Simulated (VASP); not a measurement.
# ZrSeS in VASP: notebook, part 2 of 2

VASP 6.6.1.

**3. Single point, PBE+D3(BJ)**

The input, INCAR:

```
ALGO = Normal ; DIPOL = 0.5 0.5 0.501
EDIFF = 1E-6 ; ENCUT = 400
GGA = PE ; GGA_COMPAT = False
IDIPOL = 3 ; ISIF = 2
ISMEAR = 0 ; IVDW = 12
LASPH = True ; LCHARG = True
LDIPOL = True ; LELF = True
LREAL = False ; LVACPOTAV = True
LVHAR = True ; LWAVE = False
NBANDS = 19 ; NELM = 120
NELMDL = -8 ; PREC = Accurate
SIGMA = 0.02
```

The input, KPOINTS:

```
k-points
0
Gamma
  12 12 1
```

The input, POSCAR:

```
ZrSeS
1.0
    3.7990000000      0.0000000000      0.0000000000
   -1.8995000000      3.2900305090      0.0000000000
    0.0000000000      0.0000000000     32.1059203478
Se Zr S
1 1 1
Direct
    0.3333333333      0.6666666667      0.4491894507
    0.6666666667      0.3333333333      0.5040836764
    0.0000000000      0.0000000000      0.5507283558
```

Potentials or basis: VASP PAW PBE potentials, release 64 (Se, Zr_sv, S).

Command:

```
cat potpaw_PBE.64/Se/POTCAR potpaw_PBE.64/Zr_sv/POTCAR potpaw_PBE.64/S/POTCAR > POTCAR
mpirun -np 1 vasp_std > vasp.out
```

OUTCAR:

```text
EDIFF = 1E-6
   ENCUT = 400
   GGA = PE
   ISIF = 2
   ISMEAR = 0
   IVDW = 12
   LASPH = True
   LREAL = False
   NELM = 120
   NELMDL = -8
   PREC = Accurate
 IVDW          = 12

 ion  position               nearest neighbor table
   1  0.333  0.667  0.449-   2 2.81   2 2.81   2 2.81
   2  0.667  0.333  0.504-   3 2.66   3 2.66   3 2.66   1 2.81   1 2.81   1 2.81
   3  0.000  0.000  0.551-   2 2.66   2 2.66   2 2.66

  LATTYP: Found a hexagonal cell.
 ALAT       =     3.7990000000
 C/A-ratio  =     8.4511503943

  Lattice vectors:

 A1 = (   3.7990000000,   0.0000000000,   0.0000000000)
 A2 = (  -1.8995000000,   3.2900305090,   0.0000000000)
 A3 = (   0.0000000000,   0.0000000000,  32.1059203478)

Analysis of symmetry for initial positions (statically):
=====================================================================
 Subroutine PRICEL returns:
 Original cell was already a primitive cell.

 Routine SETGRP: Setting up the symmetry group for a
 hexagonal supercell.

 Subroutine GETGRP returns: Found  6 space group operations
 (whereof  6 operations were pure point group operations)
 out of a pool of 24 trial point group operations.

The static configuration has the point symmetry C_3v.

Analysis of symmetry for dynamics (positions and initial velocities):
=====================================================================
 Subroutine PRICEL returns:
 Original cell was already a primitive cell.

 Routine SETGRP: Setting up the symmetry group for a
 hexagonal supercell.

 Subroutine GETGRP returns: Found  6 space group operations
 (whereof  6 operations were pure point group operations)
 out of a pool of 24 trial point group operations.

The dynamic configuration has the point symmetry C_3v.

 Subroutine INISYM returns: Found  6 space group operations
 (whereof  6 operations are pure point group operations),
 and found     1 'primitive' translations

----------------------------------------------------------------------------------------

                                     Primitive cell

  volume of cell :     401.2863

  direct lattice vectors                    reciprocal lattice vectors
     3.799000000  0.000000000  0.000000000     0.263227165  0.151974275  0.000000000
    -1.899500000  3.290030509  0.000000000     0.000000000  0.303948549  0.000000000
     0.000000000  0.000000000 32.105920348     0.000000000  0.000000000  0.031146903

  length of vectors
     3.799000000  3.799000000 32.105920348     0.303948549  0.303948549  0.031146903

  position of ions in fractional coordinates (direct lattice)
     0.333333333  0.666666667  0.449189451
     0.666666667  0.333333333  0.504083676
     0.000000000  0.000000000  0.550728356

  ion indices of the primitive-cell ions
   primitive index   ion index
                 1           1
                 2           2
                 3           3

----------------------------------------------------------------------------------------

 KPOINTS: k-points

Automatic generation of k-mesh.
 Grid dimensions read from file:
 generate k-points for:   12   12    1
[... 22 lines left out ...]
  0.083333  0.000000  0.000000      6.000000
  0.166667 -0.000000  0.000000      6.000000
  0.250000  0.000000  0.000000      6.000000
  0.333333  0.000000  0.000000      6.000000
  0.416667  0.000000  0.000000      6.000000
[... 11 lines left out ...]
  0.333333  0.250000  0.000000     12.000000
  0.333333  0.333333  0.000000      2.000000
   k-points           NKPTS =     19   k-points in BZ     NKDIM =     19   number of bands    NBANDS=     19
   number of dos      NEDOS =    301   number of ions     NIONS =      3
   total plane-waves  NPLWV = 164640
   dimension x,y,z NGX =    28 NGY =   28 NGZ =  210
   dimension x,y,z NGXF=    56 NGYF=   56 NGZF=  420
   ions per type =               1   1   1
   NGX,Y,Z   is equivalent  to a cutoff of  12.25, 12.25, 10.87 a.u.
   NGXF,Y,Z  is equivalent  to a cutoff of  24.51, 24.51, 21.75 a.u.
 SYSTEM =  unknown system
   PREC   = accura    normal or accurate (medium, high low for compatibility)
   ISTART =      0    job   : 0-new  1-cont  2-samecut
   ICHARG =      2    charge: 1-file 2-atom 10-const
   ISPIN  =      1    spin polarized calculation?
   LNONCOLLINEAR =      F non collinear calculations
   LSORBIT =      F    spin-orbit coupling
   LASPH  =      T    aspherical Exc in radial PAW
   ENCUT  =  400.0 eV  29.40 Ry    5.42 a.u.   6.20  6.20 52.36*2*pi/ulx,y,z
   NELM   =    120;   NELMIN=  2; NELMDL= -8     # of ELM steps
   EDIFF  = 0.1E-05   stopping-criterion for ELM
   LREAL  =      F    real-space projection
   EDIFFG = 0.1E-04   stopping-criterion for IOM
   NSW    =      0    number of steps for IOM
   IBRION =     -1    ionic relax: 0-MD 1-quasi-New 2-CG
   NFREE  =      0    steps in history (QN), initial steepest desc. (CG)
   ISIF   =      2    stress and relaxation
   ISYM   =      2    0-nonsym 1-usesym 2-fastsym
   POTIM  = 0.5000    time-step for ionic-motion
   TEBEG  =    0.0;   TEEND  =   0.0 temperature during run
   PSTRESS=    0.0 pullay stress
   NELECT =      24.0000    total number of electrons
   NUPDOWN=      -1.0000    fix difference up-down
   EMIN   =  10.00;   EMAX   =-10.00  energy-range for DOS
   EFERMI =   0.00;   METHOD = LEGACY
   ISMEAR =     0;   SIGMA  =   0.02  broadening in eV -4-tet -1-fermi 0-gaus
   EFERMI_NEDOS =   21; number of points for ismear=-14 and -15
   IALGO  =     38    algorithm
   IMIX   =      4    mixing-type and parameters
     AMIX     =   0.40;   BMIX     =  1.00
     AMIX_MAG =   1.60;   BMIX_MAG =  1.00
  volume/ion in A,a.u.               =     133.76       902.67
  Fermi-wavevector in a.u.,A,eV,Ry     =   0.640217  1.209835  5.576724  0.409878
  Thomas-Fermi vector in A             =   1.706151
   LORBIT       =      0    0 simple, 1 ext, 2 COOP (PROOUT), +10 PAW based schemes
   GGA     = PE    functional components
   LHFCALC =     F    Hartree Fock is set to
   AEXX    =    0.0000 exact exchange contribution
   IVDW    =    12    specifies the selected vdW correction
   LEPSILON=     F    determine dielectric tensor
   LRPA    =     F    only Hartree local field effects (RPA)
 non-spin polarized calculation
 Gauss-broadening in eV      SIGMA  =   0.02
  energy-cutoff  :      400.00
  volume of cell :      401.29
 maximum number of plane-waves:      7338
 NGX is ok and might be reduce to    28
   NGX = 13   NGY = 13   NGZ =105

 dipolmoment           0.000000      0.000000     -0.005364 electrons x Angstroem

 number of electron      24.0000000 magnetization

 dipolmoment           0.000000      0.000000      0.002178 electrons x Angstroem

 Free energy of the ion-electron system (eV)
  ---------------------------------------------------
  ext. energy  EPLUGINS =         0.00000000
  ---------------------------------------------------
  free energy    TOTEN  =       -20.31636700 eV

  energy without entropy =      -20.31636700  energy(sigma->0) =      -20.31636700

 E-fermi :  -3.7116     XC(G=0):  -2.1284

 val. band max:       -3.9602809699   @ k =   0.0000   0.0000   0.0000
 cond. band min:      -3.4485405247   @ k =   0.5000   0.0000   0.0000
 fundamental gap:      0.5117404451
 Fermi energy:        -3.7116109491

 k-point     1 :       0.0000    0.0000    0.0000
  band No.  band energies     occupation
      1     -53.6344      2.00000
      2     -31.5987      2.00000
      3     -31.5212      2.00000
      4     -31.5212      2.00000
      5     -16.4607      2.00000
      6     -15.7330      2.00000
[... 395 lines left out ...]
      6     -15.4450      2.00000
[... 11 lines left out ...]
     18       3.1574      0.00000
     19       3.6959      0.00000

------------------------ aborting loop because EDIFF is reached ----------------------------------------

 vacuum level on the upper side and lower side of the slab       (xc-potential included)        -0.120        -0.149

 Edisp (eV)   -0.71919

 E8    (eV) :    -0.3361

  FORCE on cell =-STRESS in cart. coord.  units (eV):
  Direction    XX          YY          ZZ          XY          YZ          ZX
  --------------------------------------------------------------------------------------
  -------------------------------------------------------------------------------------
  Total      -3.76610    -3.76610    -4.51569     0.00000     0.00000     0.00000
  in kB     -15.03653   -15.03653   -18.02936     0.00000     0.00000     0.00000
  external pressure =      -16.03 kB  Pullay stress =        0.00 kB

 VOLUME and BASIS-vectors are now :
 -----------------------------------------------------------------------------
  energy-cutoff  :      400.00
  volume of cell :      401.29
      direct lattice vectors                 reciprocal lattice vectors
     3.799000000  0.000000000  0.000000000     0.263227165  0.151974275  0.000000000
    -1.899500000  3.290030509  0.000000000     0.000000000  0.303948549  0.000000000
     0.000000000  0.000000000 32.105920348     0.000000000  0.000000000  0.031146903

 POSITION                                       TOTAL-FORCE (eV/Angst)
 -----------------------------------------------------------------------------------
     -0.00000      2.19335     14.42164        -0.000000      0.000000      1.405367
      1.89950      1.09668     16.18407         0.000000     -0.000000     -0.070644
      0.00000      0.00000     17.68164        -0.000000      0.000000     -1.334722
 -----------------------------------------------------------------------------------
    total drift:                               -0.000000      0.000000     -0.000501

  FREE ENERGIE OF THE ION-ELECTRON SYSTEM (eV)
  ---------------------------------------------------
  free  energy   TOTEN  =       -21.0355610313 eV

  energy  without entropy=      -21.0355610313  energy(sigma->0) =      -21.03556103

 vacuum level on the upper side and lower side of the slab         1.913         1.882
```

Wall time 6.7 min (1 thread of Intel Xeon 8259CL, shared host); peak memory 0.47 GiB.

What came out:

```yaml
Free_energy: -21.0356 eV
Largest_force: 1.405 eV/Å
Band_gap_on_the_k_mesh: 0.51 eV (least direct gap 1.19 eV)
Dispersion_energy_per_atom: -0.240 eV
Ionisation_potential_of_the_upper_face: 5.87 eV
```

Forces in eV/Å, atoms in the order of the input:
```
Se   0.000  0.000  1.405
Zr   0.000  0.000 -0.071
S    0.000  0.000 -1.335
```

**4. Single point, PBE+D3(BJ)**

This run uses another cell than the first one.

The input, INCAR:

```
PREC = Accurate
ENCUT = 400
EDIFF = 1E-6
ISMEAR = 0
SIGMA = 0.02
LREAL = F
LASPH = T
NELM = 120
ALGO = Normal
ISIF = 2
LWAVE = F
LCHARG = T
LDIPOL = T
IDIPOL = 3
DIPOL = 0.5 0.5 0.501
GGA = PE
IVDW = 12
LELF = T
LVHAR = T
LVACPOTAV = T
NBANDS = 19
GGA_COMPAT = F
NELMDL = -8
```

The input, KPOINTS:

```
Automatic mesh
0
Gamma
  12 12 1
```

The input, POSCAR:

```
ZrSeS
1.0
    3.8980000000      0.0000000000      0.0000000000
   -1.9490000000      3.3757670239      0.0000000000
    0.0000000000      0.0000000000     32.1059203478
Se Zr S
1 1 1
Direct
    0.3333333333      0.6666666667      0.4574122332
    0.6666666667      0.3333333333      0.5034156150
    0.0000000000      0.0000000000      0.5425055733
```

Command:

```
cat potpaw_PBE.64/Se/POTCAR potpaw_PBE.64/Zr_sv/POTCAR potpaw_PBE.64/S/POTCAR > POTCAR
mpirun -np 1 vasp_std > vasp.out
```

Run time: 6.9 min. Hardware: 1 thread of Intel Xeon 8259CL, shared host; peak memory 0.48 GiB.

The run converged. Its results:

```yaml
Free_energy: -21.0831 eV
Largest_force: 0.758 eV/Å
Band_gap_on_the_k_mesh: 1.39 eV
Dispersion_energy_per_atom: -0.239 eV
```

Forces on the atoms (eV/Å):
```
Se   0.000  0.000 -0.758
Zr   0.000  0.000  0.292
S    0.000  0.000  0.465
```

Levels at points of the mesh, in eV from the valence-band top:
```csv
k point,band 10,band 11,band 12,band 13,band 14,band 15
"(0.00, 0.00, 0.00)",-0.54,0.00,0.00,1.39,1.39,2.60
"(0.50, 0.00, 0.00)",-1.88,-1.11,-0.93,1.40,2.65,2.69
```

**5. Single point, PBE+D3(BJ)**

This run uses another cell than the first one.

The input, INCAR:

```
ALGO = Normal
DIPOL = 0.5 0.5 0.501
EDIFF = 1E-6
ENCUT = 400
GGA = PE
GGA_COMPAT = False
IDIPOL = 3
ISIF = 2
ISMEAR = 0
IVDW = 12
LASPH = True
LCHARG = False
LDIPOL = True
LREAL = False
LWAVE = False
NBANDS = 19
NELM = 120
NELMDL = -8
PREC = Accurate
SIGMA = 0.02
```

The input, KPOINTS:

```
k-points
0
Gamma
  12 12 1
```

The input, POSCAR:

```
ZrSeS
1.0
    3.8980000000      0.0000000000      0.0000000000
   -1.9490000000      3.3757670239      0.0000000000
    0.0000000000      0.0000000000     32.1059203478
Se Zr S
1 1 1
Direct
    0.3333333333      0.6666666667      0.4541262348
    0.6666666667      0.3333333333      0.5036825865
    0.0000000000      0.0000000000      0.5457915716
```

Command:

```
cat potpaw_PBE.64/Se/POTCAR potpaw_PBE.64/Zr_sv/POTCAR potpaw_PBE.64/S/POTCAR > POTCAR
mpirun -np 1 vasp_std > vasp.out
```

Wall time 6.7 min (1 thread of Intel Xeon 8259CL, shared host); peak memory 0.47 GiB.

It converged, with:

| Property | Result |
| --- | --- |
| Free energy | -21.1119 eV |
| Largest force | 0.412 eV/Å |
| Band gap on the k mesh | 1.10 eV (least direct gap 1.35 eV) |
| Dispersion energy per atom | -0.234 eV |

Forces on the atoms (eV/Å):
```
Se   0.000  0.000  0.275
Zr   0.000  0.000  0.138
S    0.000  0.000 -0.412
```

Levels at points of the mesh, in eV from the valence-band top:
| k point | band 10 | band 11 | band 12 | band 13 | band 14 | band 15 |
| --- | --- | --- | --- | --- | --- | --- |
| (0.00, 0.00, 0.00) | -0.68 | 0.00 | 0.00 | 1.35 | 1.35 | 2.25 |
| (0.50, 0.00, 0.00) | -2.00 | -1.08 | -0.98 | 1.10 | 2.61 | 2.75 |

**6. Summary**

| cell | gap on the mesh (eV) | largest force (eV/Å) |
| --- | --- | --- |
| a = 3.799, b = 3.799, c = 32.106 Å, angles 90.0, 90.0, 120.0°, 3 atoms, atomic positions A | 1.12 | 0.73 |
| a = 3.799, b = 3.799, c = 32.106 Å, angles 90.0, 90.0, 120.0°, 3 atoms, atomic positions B | 0.51 | 1.41 |
| a = 3.898, b = 3.898, c = 32.106 Å, angles 90.0, 90.0, 120.0°, 3 atoms, atomic positions C | 1.39 | 0.76 |
| a = 3.898, b = 3.898, c = 32.106 Å, angles 90.0, 90.0, 120.0°, 3 atoms, atomic positions D | 1.10 | 0.41 |

Alike in all rows: task single point; level PBE+D3(BJ); potentials or basis VASP PAW PBE potentials, release 64 (Se, Zr_sv, S); no spin polarisation; k mesh 12 × 12 × 1; cutoff (eV) 400; smearing gaussian 0.02 eV.

Absolute energies hang on the potentials; compare differences alone.
